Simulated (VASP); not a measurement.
# Zr2Al in VASP: work function with PBE

Aim: the work function of Zr2Al with PBE.

All numbers are computed with VASP 6.6.1; they aren't measurements. Logs are shortened: lines on timing, memory, paths and dates and some standing lists are left out, and cuts for length are marked.

**1. The cell of the first run**

The cell holds a slab with vacuum, 12 atoms: a = 4.900 Å, b = 4.900 Å, c = 25.387 Å, α = 90.00°, β = 90.00°, γ = 120.00°.

**2. Work function, PBE (the (0 0 1) slab of Zr2Al, cut from the database cell, not relaxed)**

Input file INCAR:

```
PREC = Accurate
ENCUT = 520
EDIFF = 1E-7
ISMEAR = 0
SIGMA = 0.05
LREAL = F
LASPH = T
NELM = 100
ALGO = Fast
ISIF = 2
LWAVE = F
LCHARG = T
LDIPOL = T
IDIPOL = 3
DIPOL = 0.5 0.5 0.490
GGA = PE
LELF = T
LVHAR = T
LVACPOTAV = T
```

Input file KPOINTS:

```
regular mesh
0
Gamma
  6 6 1
```

Input file POSCAR:

```
Zr2Al
1.0
    4.8997767790      0.0000000000      0.0000000000
   -2.4498883895      4.2433311635      0.0000000000
    0.0000000000      0.0000000000     25.3873979125
Zr Al
8 4
Direct
    0.6666666700      0.3333333400      0.2954221628
    0.0000000000      0.0000000000      0.3538729735
    0.3333333300      0.6666666600      0.4123237841
    0.0000000000      0.0000000000      0.4707745947
    0.6666666700      0.3333333400      0.5292254053
    0.0000000000      0.0000000000      0.5876762159
    0.3333333300      0.6666666600      0.6461270265
    0.0000000000      0.0000000000      0.7045778372
    0.3333333300      0.6666666600      0.2954221628
    0.6666666700      0.3333333400      0.4123237841
    0.3333333300      0.6666666600      0.5292254053
    0.6666666700      0.3333333400      0.6461270265
```

Potentials or basis: VASP PAW PBE potentials, release 64 (Zr_sv, Al).

Command:

```
$ cat potpaw_PBE.64/Zr_sv/POTCAR potpaw_PBE.64/Al/POTCAR > POTCAR
$ mpirun -np 1 vasp_std > vasp.out
```

OUTCAR:

```text
PREC = Accurate
   ENCUT = 520
   EDIFF = 1E-7
   ISMEAR = 0
   LREAL = F
   LASPH = T
   NELM = 100
   ISIF = 2
   GGA = PE

 ion  position               nearest neighbor table
   1  0.667  0.333  0.295-   9 2.83   9 2.83   9 2.83  10 2.97   2 3.19   2 3.19   2 3.19
   2  0.000  0.000  0.354-   4 2.97   3 3.19  10 3.19   1 3.19   9 3.19  10 3.19   3 3.19  10 3.19
                             3 3.19   1 3.19   9 3.19   9 3.19   1 3.19
   3  0.333  0.667  0.412-  10 2.83  10 2.83  10 2.83  11 2.97   9 2.97   4 3.19   2 3.19   4 3.19
                             2 3.19   2 3.19   4 3.19
   4  0.000  0.000  0.471-   6 2.97   2 2.97  11 3.19   5 3.19   3 3.19  10 3.19   5 3.19  11 3.19
                            11 3.19   5 3.19   3 3.19  10 3.19  10 3.19   3 3.19
   5  0.667  0.333  0.529-  11 2.83  11 2.83  11 2.83  10 2.97  12 2.97   4 3.19   6 3.19   4 3.19
                             4 3.19   6 3.19   6 3.19
   6  0.000  0.000  0.588-   4 2.97   8 2.97   7 3.19  11 3.19   5 3.19  12 3.19   5 3.19  12 3.19
                             7 3.19  11 3.19   7 3.19   5 3.19  11 3.19  12 3.19
   7  0.333  0.667  0.646-  12 2.83  12 2.83  12 2.83  11 2.97   6 3.19   8 3.19   6 3.19   6 3.19
                             8 3.19   8 3.19
   8  0.000  0.000  0.705-   6 2.97   7 3.19  12 3.19  12 3.19   7 3.19   7 3.19  12 3.19
   9  0.333  0.667  0.295-   1 2.83   1 2.83   1 2.83   3 2.97   2 3.19   2 3.19   2 3.19
  10  0.667  0.333  0.412-   3 2.83   3 2.83   3 2.83   5 2.97   1 2.97   2 3.19   4 3.19   2 3.19
                             4 3.19   2 3.19   4 3.19
  11  0.333  0.667  0.529-   5 2.83   5 2.83   5 2.83   3 2.97   7 2.97   4 3.19   6 3.19   4 3.19
                             4 3.19   6 3.19   6 3.19
  12  0.667  0.333  0.646-   7 2.83   7 2.83   7 2.83   5 2.97   6 3.19   8 3.19   6 3.19   6 3.19
                             8 3.19   8 3.19

  LATTYP: Found a hexagonal cell.
 ALAT       =     4.8997767790
 C/A-ratio  =     5.1813376522

  Lattice vectors:

 A1 = (   4.8997767790,   0.0000000000,   0.0000000000)
 A2 = (  -2.4498883895,   4.2433311635,   0.0000000000)
 A3 = (   0.0000000000,   0.0000000000,  25.3873979125)

Analysis of symmetry for initial positions (statically):
=====================================================================
 Subroutine PRICEL returns:
 Original cell was already a primitive cell.

 Routine SETGRP: Setting up the symmetry group for a
 hexagonal supercell.

 Subroutine GETGRP returns: Found  6 space group operations
 (whereof  6 operations were pure point group operations)
 out of a pool of 24 trial point group operations.

The static configuration has the point symmetry C_3v.

Analysis of symmetry for dynamics (positions and initial velocities):
=====================================================================
 Subroutine PRICEL returns:
 Original cell was already a primitive cell.

 Routine SETGRP: Setting up the symmetry group for a
 hexagonal supercell.

 Subroutine GETGRP returns: Found  6 space group operations
 (whereof  6 operations were pure point group operations)
 out of a pool of 24 trial point group operations.

The dynamic configuration has the point symmetry C_3v.

 Subroutine INISYM returns: Found  6 space group operations
 (whereof  6 operations are pure point group operations),
 and found     1 'primitive' translations

----------------------------------------------------------------------------------------

                                     Primitive cell

  volume of cell :     527.8389

  direct lattice vectors                    reciprocal lattice vectors
     4.899776779  0.000000000  0.000000000     0.204090930  0.117831953  0.000000000
    -2.449888389  4.243331163  0.000000000     0.000000000  0.235663907  0.000000000
     0.000000000  0.000000000 25.387397912     0.000000000  0.000000000  0.039389622

  length of vectors
     4.899776779  4.899776779 25.387397912     0.235663907  0.235663907  0.039389622

  position of ions in fractional coordinates (direct lattice)
     0.666666670  0.333333340  0.295422163
     0.000000000  0.000000000  0.353872974
     0.333333330  0.666666660  0.412323784
     0.000000000  0.000000000  0.470774595
     0.666666670  0.333333340  0.529225405
     0.000000000  0.000000000  0.587676216
     0.333333330  0.666666660  0.646127026
     0.000000000  0.000000000  0.704577837
     0.333333330  0.666666660  0.295422163
     0.666666670  0.333333340  0.412323784
     0.333333330  0.666666660  0.529225405
     0.666666670  0.333333340  0.646127026

  ion indices of the primitive-cell ions
   primitive index   ion index
                 1           1
                 2           2
                 3           3
                 4           4
                 5           5
                 6           6
                 7           7
                 8           8
                 9           9
                10          10
                11          11
                12          12

----------------------------------------------------------------------------------------

 KPOINTS: regular mesh

Automatic generation of k-mesh.
 Grid dimensions read from file:
 generate k-points for:    6    6    1

 Generating k-lattice:

  Cartesian coordinates                     Fractional coordinates (reciprocal lattice)
     0.034015155  0.019638659  0.000000000     0.166666667  0.000000000  0.000000000
     0.000000000  0.039277318  0.000000000     0.000000000  0.166666667  0.000000000
     0.000000000  0.000000000  0.039389622     0.000000000  0.000000000  1.000000000

  Length of vectors
     0.039277318  0.039277318  0.039389622

  Shift w.r.t. Gamma in fractional coordinates (k-lattice)
     0.000000000  0.000000000  0.000000000

 Subroutine IBZKPT returns following result:
 ===========================================

 Found      7 irreducible k-points:

 Following reciprocal coordinates:
            Coordinates               Weight
  0.000000  0.000000  0.000000      1.000000
  0.166667 -0.000000  0.000000      6.000000
  0.333333  0.000000  0.000000      6.000000
  0.500000  0.000000  0.000000      3.000000
  0.166667  0.166667  0.000000      6.000000
  0.333333  0.166667  0.000000     12.000000
  0.333333  0.333333  0.000000      2.000000
   k-points           NKPTS =      7   k-points in BZ     NKDIM =      7   number of bands    NBANDS=     64
   number of dos      NEDOS =    301   number of ions     NIONS =     12
   total plane-waves  NPLWV = 248832
   dimension x,y,z NGX =    36 NGY =   36 NGZ =  192
   dimension x,y,z NGXF=    72 NGYF=   72 NGZF=  384
   ions per type =               8   4
   NGX,Y,Z   is equivalent  to a cutoff of  12.21, 12.21, 12.57 a.u.
   NGXF,Y,Z  is equivalent  to a cutoff of  24.43, 24.43, 25.15 a.u.
 SYSTEM =  unknown system
   PREC   = accura    normal or accurate (medium, high low for compatibility)
   ISTART =      0    job   : 0-new  1-cont  2-samecut
   ICHARG =      2    charge: 1-file 2-atom 10-const
   ISPIN  =      1    spin polarized calculation?
   LNONCOLLINEAR =      F non collinear calculations
   LSORBIT =      F    spin-orbit coupling
   LASPH  =      T    aspherical Exc in radial PAW
   ENCUT  =  520.0 eV  38.22 Ry    6.18 a.u.   9.11  9.11 47.20*2*pi/ulx,y,z
   NELM   =    100;   NELMIN=  2; NELMDL= -5     # of ELM steps
   EDIFF  = 0.1E-06   stopping-criterion for ELM
   LREAL  =      F    real-space projection
   EDIFFG = 0.1E-05   stopping-criterion for IOM
   NSW    =      0    number of steps for IOM
   IBRION =     -1    ionic relax: 0-MD 1-quasi-New 2-CG
   NFREE  =      0    steps in history (QN), initial steepest desc. (CG)
   ISIF   =      2    stress and relaxation
   ISYM   =      2    0-nonsym 1-usesym 2-fastsym
   POTIM  = 0.5000    time-step for ionic-motion
   TEBEG  =    0.0;   TEEND  =   0.0 temperature during run
   PSTRESS=    0.0 pullay stress
   NELECT =     108.0000    total number of electrons
   NUPDOWN=      -1.0000    fix difference up-down
   EMIN   =  10.00;   EMAX   =-10.00  energy-range for DOS
   EFERMI =   0.00;   METHOD = LEGACY
   ISMEAR =     0;   SIGMA  =   0.05  broadening in eV -4-tet -1-fermi 0-gaus
   EFERMI_NEDOS =   21; number of points for ismear=-14 and -15
   IALGO  =     68    algorithm
   IMIX   =      4    mixing-type and parameters
     AMIX     =   0.40;   BMIX     =  1.00
     AMIX_MAG =   1.60;   BMIX_MAG =  1.00
  volume/ion in A,a.u.               =      43.99       296.84
  Fermi-wavevector in a.u.,A,eV,Ry     =   0.964678  1.822977 12.661626  0.930603
  Thomas-Fermi vector in A             =   2.094330
   LORBIT       =      0    0 simple, 1 ext, 2 COOP (PROOUT), +10 PAW based schemes
   GGA     = PE    functional components
   LHFCALC =     F    Hartree Fock is set to
   AEXX    =    0.0000 exact exchange contribution
   IVDW    =     0    specifies the selected vdW correction
   LEPSILON=     F    determine dielectric tensor
   LRPA    =     F    only Hartree local field effects (RPA)
 non-spin polarized calculation
 RMM-DIIS sequential band-by-band and
 Gauss-broadening in eV      SIGMA  =   0.05
  energy-cutoff  :      520.00
  volume of cell :      527.84
 maximum number of plane-waves:     14270
   NGX = 19   NGY = 19   NGZ = 95

 dipolmoment           0.000000      0.000000      0.066819 electrons x Angstroem

 number of electron     108.0000001 magnetization

 dipolmoment           0.000000      0.000000     -0.081068 electrons x Angstroem

 Free energy of the ion-electron system (eV)
  ---------------------------------------------------
  ext. energy  EPLUGINS =         0.00000000
  ---------------------------------------------------
  free energy    TOTEN  =       -82.59819044 eV

  energy without entropy =      -82.57830221  energy(sigma->0) =      -82.58824632

 E-fermi :   2.3134     XC(G=0):  -5.9576

 val. band max:        2.2971679817   @ k =   0.1667   0.1667   0.0000
 cond. band min:       2.3584091006   @ k =   0.3333   0.1667   0.0000
 fundamental gap:      0.0612411189
 Fermi energy:         2.3134114015

 k-point     1 :       0.0000    0.0000    0.0000
  band No.  band energies     occupation
      1     -47.0003      2.00000
      2     -46.6760      2.00000
      3     -46.2611      2.00000
      4     -46.2144      2.00000
      5     -46.1650      2.00000
      6     -46.1405      2.00000
[... 56 lines left out ...]
     63       4.7412      0.00000
     64       4.7924      0.00000

 k-point     2 :       0.1667   -0.0000    0.0000
  band No.  band energies     occupation
      1     -46.9999      2.00000
      2     -46.6754      2.00000
      3     -46.2579      2.00000
      4     -46.2113      2.00000
      5     -46.1619      2.00000
      6     -46.1420      2.00000
[... 56 lines left out ...]
     63       4.4664      0.00000
     64       4.4925      0.00000

 k-point     3 :       0.3333    0.0000    0.0000
  band No.  band energies     occupation
      1     -46.9991      2.00000
      2     -46.6740      2.00000
      3     -46.2512      2.00000
      4     -46.2054      2.00000
      5     -46.1550      2.00000
      6     -46.1421      2.00000
[... 56 lines left out ...]
     63       3.8796      0.00000
     64       3.9851      0.00000

 k-point     4 :       0.5000    0.0000    0.0000
  band No.  band energies     occupation
      1     -46.9987      2.00000
      2     -46.6733      2.00000
      3     -46.2476      2.00000
      4     -46.2026      2.00000
      5     -46.1540      2.00000
      6     -46.1351      2.00000
[... 56 lines left out ...]
     63       3.5549      0.00000
     64       3.6271      0.00000

 k-point     5 :       0.1667    0.1667    0.0000
  band No.  band energies     occupation
      1     -46.9993      2.00000
      2     -46.6743      2.00000
      3     -46.2529      2.00000
      4     -46.2068      2.00000
      5     -46.1565      2.00000
      6     -46.1430      2.00000
[... 56 lines left out ...]
     63       4.0492      0.00000
     64       4.1349      0.00000

 k-point     6 :       0.3333    0.1667    0.0000
  band No.  band energies     occupation
      1     -46.9987      2.00000
      2     -46.6733      2.00000
      3     -46.2476      2.00000
      4     -46.2026      2.00000
      5     -46.1541      2.00000
      6     -46.1348      2.00000
[... 56 lines left out ...]
     63       3.7335      0.00000
     64       3.8344      0.00000

 k-point     7 :       0.3333    0.3333    0.0000
  band No.  band energies     occupation
      1     -46.9985      2.00000
      2     -46.6730      2.00000
      3     -46.2457      2.00000
      4     -46.2013      2.00000
      5     -46.1547      2.00000
      6     -46.1215      2.00000
[... 56 lines left out ...]
     63       3.5519      0.00000
     64       3.8376      0.00000

------------------------ aborting loop because EDIFF is reached ----------------------------------------

  FORCE on cell =-STRESS in cart. coord.  units (eV):
  Direction    XX          YY          ZZ          XY          YZ          ZX
  --------------------------------------------------------------------------------------
  -------------------------------------------------------------------------------------
  Total       -4.8652455     -4.8652455     -3.1900291      0.0000000      0.0000000      0.0000000
  in kB      -14.7677364    -14.7677364     -9.6828636      0.0000000      0.0000000      0.0000000
  external PRESSURE =     -13.0727788 kB  Pullay stress =       0.0000000 kB

 VOLUME and BASIS-vectors are now :
 -----------------------------------------------------------------------------
  energy-cutoff  :      520.00
  volume of cell :      527.84
      direct lattice vectors                 reciprocal lattice vectors
     4.899776779  0.000000000  0.000000000     0.204090930  0.117831953  0.000000000
    -2.449888389  4.243331163  0.000000000     0.000000000  0.235663907  0.000000000
     0.000000000  0.000000000 25.387397912     0.000000000  0.000000000  0.039389622

 POSITION                                       TOTAL-FORCE (eV/Angst)
 -----------------------------------------------------------------------------------
      2.44989      1.41444      7.50000        -0.000000     -0.000000      0.357905
      0.00000      0.00000      8.98391         0.000000     -0.000000     -0.474180
      0.00000      2.82889     10.46783        -0.000000      0.000000      0.029510
      0.00000      0.00000     11.95174         0.000000     -0.000000     -0.227212
      2.44989      1.41444     13.43566        -0.000000     -0.000000     -0.189320
      0.00000      0.00000     14.91957         0.000000     -0.000000      0.993458
      0.00000      2.82889     16.40348         0.000000     -0.000000     -0.446370
      0.00000      0.00000     17.88740         0.000000     -0.000000     -0.764439
      0.00000      2.82889      7.50000         0.000000     -0.000000      0.399975
      2.44989      1.41444     10.46783         0.000000     -0.000000     -0.254348
      0.00000      2.82889     13.43566         0.000000     -0.000000      0.063320
      2.44989      1.41444     16.40348         0.000000     -0.000000      0.511700
 -----------------------------------------------------------------------------------
    total drift:                                0.000000     -0.000001     -0.002258

  FREE ENERGIE OF THE ION-ELECTRON SYSTEM (eV)
  ---------------------------------------------------
  free  energy   TOTEN  =       -82.5981904418 eV

  energy  without entropy=      -82.5783022080  energy(sigma->0) =      -82.58824632

 vacuum level on the upper side and lower side of the slab         5.230         5.936
```

Run time: 9.8 min. Hardware: 1 thread of Intel Xeon 6975P-C (Granite Rapids), shared host; peak memory 0.64 GiB.

What came out:

```yaml
Free_energy: -82.5982 eV
Largest_force: 0.993 eV/Å
Band_gap_on_the_k_mesh: none (metal or under the smearing width)
Work_function_of_the_upper_face: 2.92 eV
Work_function_of_the_lower_face: 3.62 eV
```

Forces in eV/Å, atoms in the order of the input:
```
Zr   0.000  0.000  0.358
Zr   0.000  0.000 -0.474
Zr   0.000  0.000  0.030
Zr   0.000  0.000 -0.227
Zr   0.000  0.000 -0.189
Zr   0.000  0.000  0.993
Zr   0.000  0.000 -0.446
Zr   0.000  0.000 -0.764
Al   0.000  0.000  0.400
Al   0.000  0.000 -0.254
Al   0.000  0.000  0.063
Al   0.000  0.000  0.512
```
